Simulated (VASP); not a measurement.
# VIr3 (Pm-3m) in VASP: further runs, part 2 of 2

VASP 6.6.1.

### Step 4. Single point, PBEsol

This run uses another cell than the first one, of 13.65 Å³/atom.

Contents of INCAR:

```
PREC = Accurate
ENCUT = 520
EDIFF = 1E-7
ISMEAR = 0
SIGMA = 0.1
LREAL = F
LASPH = T
NELM = 80
ALGO = Fast
ISIF = 2
LWAVE = F
LCHARG = F
GGA = PS
NBANDS = 28
```

Contents of KPOINTS:

```
Automatic mesh
0
Gamma
  12 12 12
```

Contents of POSCAR:

```
VIr3
1.0
    3.7941558879      0.0000000000      0.0000000000
    0.0000000000      3.7941558879      0.0000000000
    0.0000000000      0.0000000000      3.7941558879
V Ir
1 3
Direct
    0.0000000000      0.0000000000      0.0000000000
    0.0000000000      0.5000000000      0.5000000000
    0.5000000000      0.0000000000      0.5000000000
    0.5000000000      0.5000000000      0.0000000000
```

Potentials or basis: VASP PAW PBE potentials, release 64 (V_sv, Ir).

Run with:

```sh
cat potpaw_PBE.64/V_sv/POTCAR potpaw_PBE.64/Ir/POTCAR > POTCAR
mpirun -np 1 vasp_std > vasp.out
```

OUTCAR:

```text
PREC = Accurate
   ENCUT = 520
   EDIFF = 1E-7
   ISMEAR = 0
   LREAL = F
   LASPH = T
   NELM = 80
   ISIF = 2
   GGA = PS

 ion  position               nearest neighbor table
   1  0.000  0.000  0.000-   2 2.68   3 2.68   4 2.68   2 2.68   3 2.68   2 2.68   4 2.68   2 2.68
                             3 2.68   4 2.68   3 2.68   4 2.68
   2  0.000  0.500  0.500-   1 2.68   3 2.68   4 2.68   1 2.68   4 2.68   1 2.68   3 2.68   1 2.68
                             3 2.68   4 2.68   4 2.68   3 2.68
   3  0.500  0.000  0.500-   1 2.68   2 2.68   4 2.68   1 2.68   4 2.68   2 2.68   4 2.68   4 2.68
                             1 2.68   2 2.68   1 2.68   2 2.68
   4  0.500  0.500  0.000-   1 2.68   2 2.68   3 2.68   2 2.68   3 2.68   1 2.68   3 2.68   3 2.68
                             1 2.68   2 2.68   2 2.68   1 2.68

  LATTYP: Found a simple cubic cell.
 ALAT       =     3.7941558879

  Lattice vectors:

 A1 = (   3.7941558879,   0.0000000000,   0.0000000000)
 A2 = (   0.0000000000,   3.7941558879,   0.0000000000)
 A3 = (   0.0000000000,   0.0000000000,   3.7941558879)

Analysis of symmetry for initial positions (statically):
=====================================================================
 Subroutine PRICEL returns:
 Original cell was already a primitive cell.

 Routine SETGRP: Setting up the symmetry group for a
 simple cubic supercell.

 Subroutine GETGRP returns: Found 48 space group operations
 (whereof 48 operations were pure point group operations)
 out of a pool of 48 trial point group operations.

The static configuration has the point symmetry O_h .

Analysis of symmetry for dynamics (positions and initial velocities):
=====================================================================
 Subroutine PRICEL returns:
 Original cell was already a primitive cell.

 Routine SETGRP: Setting up the symmetry group for a
 simple cubic supercell.

 Subroutine GETGRP returns: Found 48 space group operations
 (whereof 48 operations were pure point group operations)
 out of a pool of 48 trial point group operations.

The dynamic configuration has the point symmetry O_h .

[... 124 lines left out ...]
  Fermi-wavevector in a.u.,A,eV,Ry     =   1.475637  2.788550 29.626765  2.177506
  Thomas-Fermi vector in A             =   2.590262
   LORBIT       =      0    0 simple, 1 ext, 2 COOP (PROOUT), +10 PAW based schemes
   GGA     = PS    functional components
   LHFCALC =     F    Hartree Fock is set to
   AEXX    =    0.0000 exact exchange contribution
   IVDW    =     0    specifies the selected vdW correction
   LEPSILON=     F    determine dielectric tensor
   LRPA    =     F    only Hartree local field effects (RPA)
 non-spin polarized calculation
 RMM-DIIS sequential band-by-band and
 Gauss-broadening in eV      SIGMA  =   0.10
  energy-cutoff  :      520.00
  volume of cell :       54.62
 maximum number of plane-waves:      1492
   NGX = 15   NGY = 15   NGZ = 15

 number of electron      39.9999973 magnetization

 Free energy of the ion-electron system (eV)
  ---------------------------------------------------
  ext. energy  EPLUGINS =         0.00000000
  ---------------------------------------------------
  free energy    TOTEN  =       -41.09300015 eV

  energy without entropy =      -41.08418400  energy(sigma->0) =      -41.08859208

 E-fermi :  10.4204     XC(G=0): -13.9948

 val. band max:       10.4188514444   @ k =   0.3333   0.3333   0.0000
 cond. band min:      10.4325781928   @ k =   0.4167   0.4167   0.1667
 fundamental gap:      0.0137267484
 Fermi energy:        10.4203516260

 k-point     1 :       0.0000    0.0000    0.0000
  band No.  band energies     occupation
      1     -54.2448      2.00000
      2     -28.1818      2.00000
      3     -28.1818      2.00000
      4     -28.1818      2.00000
      5       0.0030      2.00000
      6       2.8206      2.00000
[... 733 lines left out ...]
     27      14.5849      0.00000
     28      15.9042      0.00000

 [... further k-points ...]

------------------------ aborting loop because EDIFF is reached ----------------------------------------

  FORCE on cell =-STRESS in cart. coord.  units (eV):
  Direction    XX          YY          ZZ          XY          YZ          ZX
  --------------------------------------------------------------------------------------
  -------------------------------------------------------------------------------------
  Total        0.2270068      0.2270068      0.2270068      0.0000000      0.0000000     -0.0000000
  in kB        6.6589213      6.6589213      6.6589213      0.0000000      0.0000000     -0.0000000
  external PRESSURE =       6.6589213 kB  Pullay stress =       0.0000000 kB

 VOLUME and BASIS-vectors are now :
 -----------------------------------------------------------------------------
  energy-cutoff  :      520.00
  volume of cell :       54.62
      direct lattice vectors                 reciprocal lattice vectors
     3.794155888  0.000000000  0.000000000     0.263563235  0.000000000  0.000000000
     0.000000000  3.794155888  0.000000000     0.000000000  0.263563235  0.000000000
     0.000000000  0.000000000  3.794155888     0.000000000  0.000000000  0.263563235

 POSITION                                       TOTAL-FORCE (eV/Angst)
 -----------------------------------------------------------------------------------
      0.00000      0.00000      0.00000         0.000000      0.000000      0.000000
      0.00000      1.89708      1.89708         0.000000      0.000000      0.000000
      1.89708      0.00000      1.89708         0.000000      0.000000      0.000000
      1.89708      1.89708      0.00000         0.000000      0.000000      0.000000
 -----------------------------------------------------------------------------------
    total drift:                                0.000000      0.000000      0.000000

  FREE ENERGIE OF THE ION-ELECTRON SYSTEM (eV)
  ---------------------------------------------------
  free  energy   TOTEN  =       -41.0930001499 eV

  energy  without entropy=      -41.0841840038  energy(sigma->0) =      -41.08859208
```

stdout:

```text
POSCAR found type information on POSCAR V Ir
 POSCAR found :  2 types and       4 ions
 scaLAPACK will be used
 -----------------------------------------------------------------------------
|                                                                             |
|                                                                             |
|     You enforced a specific xc type in the INCAR file but a different       |
|     I HOPE YOU KNOW WHAT YOU ARE DOING!                                     |
|                                                                             |
 -----------------------------------------------------------------------------

 LDA part: xc-table for (Slater+PW92), standard interpolation
 POSCAR, INCAR and KPOINTS ok, starting setup
 FFT: planning ... GRIDC
 FFT: planning ... GRID_SOFT
 FFT: planning ... GRID
 WAVECAR not read
 entering main loop
```

Run time: 89 s. Hardware: 1 thread of AMD EPYC 7R13 (Zen 3), shared host; peak memory 0.21 GiB.

Results:

* Free energy: -41.0930 eV
* Pressure: 0.7 GPa
* Band gap on the k mesh: zero (bands 20 and 21 overlap by 2.91 eV)

Caveat: the PAW data sets were made with another functional, which shifts forces and pressure a little; spin-orbit coupling is left out, which moves the levels of the heavy elements.

### Step 5. The runs side by side

| cell | further INCAR settings | gap on the mesh (eV) | pressure (GPa) |
| --- | --- | --- | --- |
| a = 3.717 Å, 4 atoms | ALGO = Fast; EDIFF = 1e-06; NBANDS = 28 | none | 26.5 |
| a = 3.756 Å, 4 atoms | ALGO = Fast; EDIFF = 1e-06; NBANDS = 28 | none | 12.4 |
| a = 3.794 Å, 4 atoms | ALGO = Fast; EDIFF = 1e-07; NBANDS = 28 | none | 0.7 |

Alike in all rows: task single point; level PBEsol; potentials or basis VASP PAW PBE potentials, release 64 (V_sv, Ir); no spin polarisation; k mesh 12 × 12 × 12; cutoff (eV) 520; smearing gaussian 0.1 eV.

Caveats: the PAW data sets were made with another functional, which shifts forces and pressure a little; spin-orbit coupling is left out, which moves the levels of the heavy elements; the cell stands under pressure (at least some runs).

Absolute energies hang on the potentials; compare differences alone.

The gap in the log of VASP goes by the Fermi energy; the results here count the filled bands.